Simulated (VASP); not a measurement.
# Zn2Re: a set of VASP runs, part 3 of 4

Several runs on Zn2Re, each with its own level, job or cell. The cell is invented: other elements were put on sites of a known structure type. It may not be a known or stable phase. Left out of this account: 1 further run (relaxation: it ended without a result to show).

VASP 6.6.1, plane waves and PAW; the level of theory is named at each step.

Still holding for the runs below: The k-mesh is coarse for a metal.

So far, pressure (GPa): step 2 (rough relaxation of the start cell) 0.144; step 3 (second relaxation) 0.0925; step 4 (reference run) 0.0818.

## Step 5: Self-consistent run (r2SCAN + SOC, through ASE)

This step: r2SCAN, spin-orbit coupling; plane waves and PAW (Zn, Re); invented cell (VASP 6.6.1).

System of this step: Zn2Re. The structure is cubic, space group Fm-3m (No. 225). Conventional cell: a = 5.958 Å, b = 5.958 Å, c = 5.958 Å, α = 90.00°, β = 90.00°, γ = 90.00°. Zn has 4 Re at 2.58 Å nearest. Nearest to Re lie 8 Zn at 2.58 Å. Farther neighbours are not listed.

A single point gives energy, forces and stress at these settings. r2SCAN adds the kinetic-energy density, costs more than a GGA and is run with LASPH. Spin-orbit coupling needs spinors and the noncollinear program, where each band holds one electron.

The input, run.py:

```python
import numpy as np
from ase.calculators.vasp import Vasp
from ase.io import read
from ase.dft.bandgap import bandgap

atoms = read('Zn2Re.cif')

calc = Vasp(
    xc='r2scan',
    pp='PBE',
    prec='Accurate',
    encut=400,
    ediff=1e-06,
    nelm=100,
    ismear=0,
    sigma=0.05,
    lreal=False,
    algo='Normal',
    lasph=True,
    lnoncollinear=True,
    nbands=152,
    gga_compat=False,
    lsorbit=True,
    lmaxmix=4,
    lorbit=11,
    lwave=False,
    lcharg=False,
    isif=2,
    pp_version='64',
    setups={'Zn': '', 'Re': ''},
    kpts=(3, 3, 3),
    gamma=True,
    txt='vasp.out',
    custom={'MAGMOM': '0 0 0 0 0 0 0 0 0 0 0 0 0 0 0 0 0 0 0 0 0 0 0 0 0 0 0 0 0 0 0 0 0 0 0 0'},
)
atoms.calc = calc

print("energy (eV):", round(atoms.get_potential_energy(), 6))
print("Fermi level (eV):", round(calc.get_fermi_level(), 4))
print("forces (eV/A):")
print(np.round(atoms.get_forces(), 4))
print("stress (GPa, Voigt, tension positive):", np.round(atoms.get_stress() * 160.21766, 3))
gap, p1, p2 = bandgap(calc, direct=False)
print("gap on the mesh (eV):", round(gap, 4))
```

The input, Zn2Re.cif:

```cif
data_Zn2Re
_cell_length_a 5.95845147
_cell_length_b 5.95845147
_cell_length_c 5.95845147
_cell_angle_alpha 90.00000000
_cell_angle_beta 90.00000000
_cell_angle_gamma 90.00000000
_space_group_name_H-M_alt 'P1'
_space_group_name_Hall 'P 1'
_space_group_IT_number 1
loop_
_space_group_symop_operation_xyz
'x,y,z'
loop_
_atom_site_label
_atom_site_type_symbol
_atom_site_symmetry_multiplicity
_atom_site_Wyckoff_symbol
_atom_site_fract_x
_atom_site_fract_y
_atom_site_fract_z
_atom_site_occupancy
Zn1 Zn 1 a 0.2500000000 0.7500000000 0.7500000000 1
Zn2 Zn 1 a 0.2500000000 0.2500000000 0.7500000000 1
Zn3 Zn 1 a 0.2500000000 0.2500000000 0.2500000000 1
Zn4 Zn 1 a 0.2500000000 0.7500000000 0.2500000000 1
Zn5 Zn 1 a 0.7500000000 0.7500000000 0.2500000000 1
Zn6 Zn 1 a 0.7500000000 0.2500000000 0.2500000000 1
Zn7 Zn 1 a 0.7500000000 0.2500000000 0.7500000000 1
Zn8 Zn 1 a 0.7500000000 0.7500000000 0.7500000000 1
Re1 Re 1 a 0.0000000000 0.0000000000 0.0000000000 1
Re2 Re 1 a 0.0000000000 0.5000000000 0.5000000000 1
Re3 Re 1 a 0.5000000000 0.0000000000 0.5000000000 1
Re4 Re 1 a 0.5000000000 0.5000000000 0.0000000000 1
```

Potentials, in the order of the species: Zn and Re (PBE family, release 64).

Command:

```sh
> export ASE_VASP_COMMAND="mpirun -np 1 vasp_ncl"
> python run.py
```

Output:

```text
energy (eV): -269.341582
Fermi level (eV): 2.5888
forces (eV/A):
[[ 0.  0. -0.]
 [ 0. -0.  0.]
 [-0. -0. -0.]
 [-0.  0. -0.]
 [-0.  0. -0.]
 [-0.  0. -0.]
 [-0. -0.  0.]
 [ 0.  0.  0.]
 [ 0. -0.  0.]
 [ 0. -0.  0.]
 [ 0. -0.  0.]
 [ 0. -0.  0.]]
stress (GPa, Voigt, tension positive): [ 2.089  2.089  2.089 -0.     0.    -0.   ]
gap on the mesh (eV): 0.0
```

It took 18 min on 1 MPI rank of Intel Xeon Platinum 8488C (Sapphire Rapids), shared host; peak memory 0.63 GiB.

ASE turned this into the INCAR:

```
ENCUT = 400.000000
SIGMA = 0.050000
EDIFF = 1.00e-06
ALGO = Normal
METAGGA = R2SCAN
PREC = Accurate
ISIF = 2
ISMEAR = 0
LMAXMIX = 4
LORBIT = 11
NBANDS = 152
NELM = 100
LASPH = .TRUE.
LCHARG = .FALSE.
LWAVE = .FALSE.
LSORBIT = .TRUE.
LNONCOLLINEAR = .TRUE.
GGA_COMPAT = .FALSE.
LREAL = .FALSE.
MAGMOM = 0 0 0 0 0 0 0 0 0 0 0 0 0 0 0 0 0 0 0 0 0 0 0 0 0 0 0 0 0 0 0 0 0 0 0 0  # <Custom ASE key>
```

The KPOINTS that ASE wrote:

```
KPOINTS created by Atomic Simulation Environment
0
Gamma
3 3 3
0 0 0
```

VASP's own log, vasp.out:

```text
[banner, memory and clock lines left out]
running    1 mpi-ranks, on    1 nodes
 distrk:  each k-point on    1 cores,    1 groups
 distr:  one band on    1 cores,    1 groups

 POSCAR found type information on POSCAR ZnRe
 POSCAR found :  2 types and      12 ions
|                                                                             |
|               ----> ADVICE to this user running VASP <----                  |
|                                                                             |
|     You enforced a specific xc type in the INCAR file but a different       |
|     [... a line on the potential file left out ...]
|     I HOPE YOU KNOW WHAT YOU ARE DOING!                                     |
|                                                                             |

 LDA part: xc-table for (None), standard interpolation
 POSCAR, INCAR and KPOINTS ok, starting setup
 FFT: planning ... GRIDC
 FFT: planning ... GRID_SOFT
 FFT: planning ... GRID
 WAVECAR not read
 entering main loop
       N       E                     dE             d eps       ncg     rms          rms(c)
DAV:   1     0.115142023463E+04    0.11514E+04   -0.45425E+04  1736   0.210E+03
DAV:   2    -0.887497751439E+02   -0.12402E+04   -0.11890E+04  2040   0.102E+03
DAV:   3    -0.261743542450E+03   -0.17299E+03   -0.16014E+03  2400   0.407E+02
DAV:   4    -0.282411885261E+03   -0.20668E+02   -0.17710E+02  2064   0.108E+02
DAV:   5    -0.284707336450E+03   -0.22955E+01   -0.20107E+01  2048   0.406E+01    0.353E+01
DAV:   6    -0.269319584411E+03    0.15388E+02   -0.19125E+01  1672   0.403E+01    0.199E+01
DAV:   7    -0.269286612656E+03    0.32972E-01   -0.17525E+00  1984   0.157E+01    0.132E+01
DAV:   8    -0.269368489399E+03   -0.81877E-01   -0.23909E-01  1880   0.341E+00    0.336E+00
DAV:   9    -0.269361025129E+03    0.74643E-02   -0.81415E-02  1960   0.299E+00    0.682E-01
DAV:  10    -0.269362646090E+03   -0.16210E-02   -0.26443E-02  2112   0.133E+00    0.401E-01
DAV:  11    -0.269364835722E+03   -0.21896E-02   -0.31851E-03  2008   0.622E-01    0.308E-01
DAV:  12    -0.269367134589E+03   -0.22989E-02   -0.41661E-03  2168   0.552E-01    0.116E-01
DAV:  13    -0.269367910554E+03   -0.77597E-03   -0.13644E-03  2120   0.269E-01    0.982E-02
DAV:  14    -0.269368203895E+03   -0.29334E-03   -0.23646E-04  2104   0.141E-01    0.110E-01
DAV:  15    -0.269367370155E+03    0.83374E-03   -0.31507E-04  2160   0.196E-01    0.152E-01
DAV:  16    -0.269366403541E+03    0.96661E-03   -0.10978E-03  2136   0.247E-01    0.148E-01
DAV:  17    -0.269365405258E+03    0.99828E-03   -0.30565E-03  2136   0.449E-01    0.872E-02
DAV:  18    -0.269365569483E+03   -0.16422E-03   -0.66890E-03  2312   0.326E-01    0.444E-02
DAV:  19    -0.269365593068E+03   -0.23584E-04   -0.32620E-04  1880   0.178E-01    0.291E-02
DAV:  20    -0.269365524173E+03    0.68895E-04   -0.82789E-03  2032   0.350E-01    0.421E-02
DAV:  21    -0.269365592007E+03   -0.67834E-04   -0.67158E-04  1864   0.120E-01    0.255E-02
DAV:  22    -0.269365503621E+03    0.88386E-04   -0.22503E-04  1960   0.116E-01    0.155E-02
DAV:  23    -0.269365508397E+03   -0.47763E-05   -0.89696E-05  1864   0.547E-02    0.110E-02
DAV:  24    -0.269365507435E+03    0.96250E-06   -0.78467E-06  1208   0.204E-02
   1 F= -.26936551E+03 E0= -.26934158E+03  d E =-.478503E-01  mag=    -0.0000    -0.0000    -0.0000
```

OUTCAR, selected parts (step 5):

```text
   k-points           NKPTS =      4   k-points in BZ     NKDIM =      4   number of bands    NBANDS=    152

   ENCUT  =  400.0 eV  29.40 Ry    5.42 a.u.   9.72  9.72  9.72*2*pi/ulx,y,z

   NELECT =     124.0000    total number of electrons

 E-fermi :   2.5888

 k-point     1 :       0.0000    0.0000    0.0000
  band No.  band energies     occupation
    ...
    114       2.3836      1.00000
    115       2.3836      1.00000
    116       2.3836      1.00000
    117       2.3836      1.00000
    118       2.3836      1.00000
    119       2.6552      0.03004
    120       2.6552      0.03004
    121       2.6552      0.03003
    122       2.6552      0.03003
    123       2.8748      0.00000
    ...

  Total       -2.7583606     -2.7583606     -2.7583606      0.0000000      0.0000000     -0.0000000
  in kB      -20.8911045    -20.8911045    -20.8911045      0.0000000      0.0000000     -0.0000000
  external PRESSURE =     -20.8911045 kB  Pullay stress =       0.0000000 kB

 POSITION                                       TOTAL-FORCE (eV/Angst)
 -----------------------------------------------------------------------------------
      1.48961      4.46884      4.46884         0.000000      0.000000     -0.000000
      1.48961      1.48961      4.46884         0.000000     -0.000000      0.000000
      1.48961      1.48961      1.48961        -0.000000     -0.000000     -0.000000
      1.48961      4.46884      1.48961        -0.000000      0.000000     -0.000000
      4.46884      4.46884      1.48961        -0.000000      0.000000     -0.000000
      4.46884      1.48961      1.48961        -0.000000      0.000000     -0.000000
      4.46884      1.48961      4.46884        -0.000000     -0.000000      0.000000
      4.46884      4.46884      4.46884         0.000000      0.000000      0.000000
      0.00000      0.00000      0.00000         0.000000     -0.000000      0.000000
      0.00000      2.97923      2.97923         0.000000     -0.000000      0.000000
      2.97923      0.00000      2.97923         0.000000     -0.000000      0.000000
      2.97923      2.97923      0.00000         0.000000     -0.000000      0.000000
 -----------------------------------------------------------------------------------
    total drift:                               -0.000000      0.000000      0.000000

  FREE ENERGIE OF THE ION-ELECTRON SYSTEM (eV)
  ---------------------------------------------------
  free  energy   TOTEN  =      -269.3655074346 eV

  energy  without entropy=     -269.3176571295  energy(sigma->0) =     -269.34158228

 Spin-Orbit-Coupling matrix elements
 Ion:    1  E_soc:     -0.0085574
 Ion:    2  E_soc:     -0.0085574
 Ion:    3  E_soc:     -0.0085574
 Ion:    4  E_soc:     -0.0085574
 Ion:    5  E_soc:     -0.0085574
 Ion:    6  E_soc:     -0.0085574
 Ion:    7  E_soc:     -0.0085574
 Ion:    8  E_soc:     -0.0085574
 Ion:    9  E_soc:     -0.7821782
 Ion:   10  E_soc:     -0.7821782
 Ion:   11  E_soc:     -0.7821782
 Ion:   12  E_soc:     -0.7821782

 magnetization (x)
# of ion       s       p       d       tot
------------------------------------------
    1        0.000   0.000  -0.000   0.000
    2       -0.000   0.000   0.000  -0.000
    3       -0.000   0.000   0.000   0.000
    4        0.000   0.000   0.000   0.000
    5        0.000  -0.000   0.000   0.000
    6       -0.000  -0.000  -0.000  -0.000
    7        0.000  -0.000   0.000   0.000
    8       -0.000   0.000   0.000   0.000
    9       -0.000   0.000  -0.000  -0.000
   10        0.000   0.000   0.000   0.000
   11       -0.000   0.000  -0.000  -0.000
   12       -0.000   0.000   0.000   0.000
--------------------------------------------------
tot          0.000   0.000   0.000   0.000

 magnetization (y)
# of ion       s       p       d       tot
------------------------------------------
    1       -0.000  -0.000   0.000  -0.000
    2        0.000   0.000  -0.000   0.000
    3       -0.000   0.000  -0.000  -0.000
    4        0.000  -0.000   0.000  -0.000
    5       -0.000  -0.000   0.000  -0.000
    6       -0.000   0.000  -0.000   0.000
    7        0.000   0.000   0.000   0.000
    8       -0.000  -0.000   0.000  -0.000
    9        0.000  -0.000  -0.000  -0.000
   10        0.000   0.000  -0.000  -0.000
   11       -0.000  -0.000  -0.000  -0.000
   12        0.000  -0.000  -0.000  -0.000
--------------------------------------------------
tot         -0.000   0.000  -0.000  -0.000

 magnetization (z)
# of ion       s       p       d       tot
------------------------------------------
    1        0.000   0.000  -0.000   0.000
    2        0.000   0.000  -0.000  -0.000
    3       -0.000  -0.000   0.000  -0.000
    4       -0.000  -0.000   0.000  -0.000
    5       -0.000  -0.000  -0.000  -0.000
    6       -0.000   0.000  -0.000  -0.000
    7        0.000   0.000   0.000   0.000
    8       -0.000  -0.000   0.000  -0.000
    9       -0.000  -0.000  -0.000  -0.000
   10        0.000  -0.000  -0.000  -0.000
   11        0.000  -0.000  -0.000  -0.000
   12        0.000  -0.000  -0.000  -0.000
--------------------------------------------------
tot         -0.000  -0.000  -0.000  -0.000

[... 1 part as in an earlier step ...]

[... 12 further parts left out ...]
```

The PAW data sets were made with PBE, which is usual practice but a small mismatch for other functionals. At this level the cell is under a tension of 2.1 GPa, so at these settings it is away from equilibrium.

Numbers from this step:

| Property | Result |
| --- | --- |
| SCF cycles | 24 |
| electrons | 124 |
| bands | 152 |
| irreducible k-points | 4 |
| free energy (TOTEN) | -269.3655 eV |
| energy at zero smearing | -269.3416 eV |
| Fermi energy | 2.589 eV |
| pressure | -2.089 GPa |

On-site spin-orbit energy by atom:

```
atom  on-site spin-orbit energy (eV)
 Zn1                          -0.009
 Zn2                          -0.009
 Zn3                          -0.009
 Zn4                          -0.009
 Zn5                          -0.009
 Zn6                          -0.009
 Zn7                          -0.009
 Zn8                          -0.009
 Re9                          -0.782
Re10                          -0.782
Re11                          -0.782
Re12                          -0.782
```

The pressure is -2.09 GPa and the largest force 0.000 eV/Å, so the cell is not at a minimum at these settings.

(Continued in part 4 of 4.)

[Lines on the potential files, build, host, timing and source positions are cut from VASP's logs without a mark.]

[Logs are printed without paths, hosts, clocks, repeated set-up lines and the standing remarks that a program may print on its own settings, such as how far it seeks lower states.]

[Hosts, paths, dates, database ids (printed as entryN), source tags and the programs' standing remarks are cut or masked in the printed files.]

[A measured line is paired with the nearest computed mode of its activity, which favours agreement.]

[In band tables of VASP the shares of atoms and orbitals are scaled to a sum of 1 inside the atoms' spheres.]
